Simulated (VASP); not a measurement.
CuInS2 (chalcopyrite): the band gap from VASP (plane waves, PAW) at several levels of theory. Gaps are without spin-orbit coupling. Each level names its cell: its own relaxed one, PBE's, or the starting one. A gap is the smallest over the k-mesh and a band path; hybrids may have named points in place of the path, and GW has the mesh alone.

```tsv
level	band gap (eV)	error against measurement (eV)
PBE (own cell)	0.01	-1.54
PBEsol (own cell)	0.02	-1.53
```

Measured: 1.55 eV (as given by Arghya Ghosh et al., Physical Review B (2024), arXiv:2401.16805).

The cell of the PBE (own cell) run:

```cif
data_Cu4In4S8
_chemical_formula_sum 'In4 Cu4 S8'
_space_group_name_H-M_alt 'I-42d'
_space_group_IT_number 122
_space_group_name_Hall 'I -4 2bw'
_cell_length_a 5.58047
_cell_length_b 5.58047
_cell_length_c 11.22107
_cell_angle_alpha 90.000
_cell_angle_beta 90.000
_cell_angle_gamma 90.000
loop_
_atom_site_label
_atom_site_type_symbol
_atom_site_symmetry_multiplicity
_atom_site_Wyckoff_symbol
_atom_site_fract_x
_atom_site_fract_y
_atom_site_fract_z
_atom_site_occupancy
In1 In 4 b 0.00000 0.00000 0.50000 1
Cu1 Cu 4 a 0.00000 0.00000 0.00000 1
S1 S 8 d 0.22084 0.25000 0.12500 1
```
(The calculation used a cell of 8 atoms; values per cell refer to that cell.)

Only levels that ran to the end are used. Left out are those held back, those with too coarse a band path, GW runs whose mesh misses a band edge, hybrids' fits of cells that aren't cubic and levels without matching references; a question may draw on a part of the rest.

The compound is CuInS2 in the chalcopyrite structure.
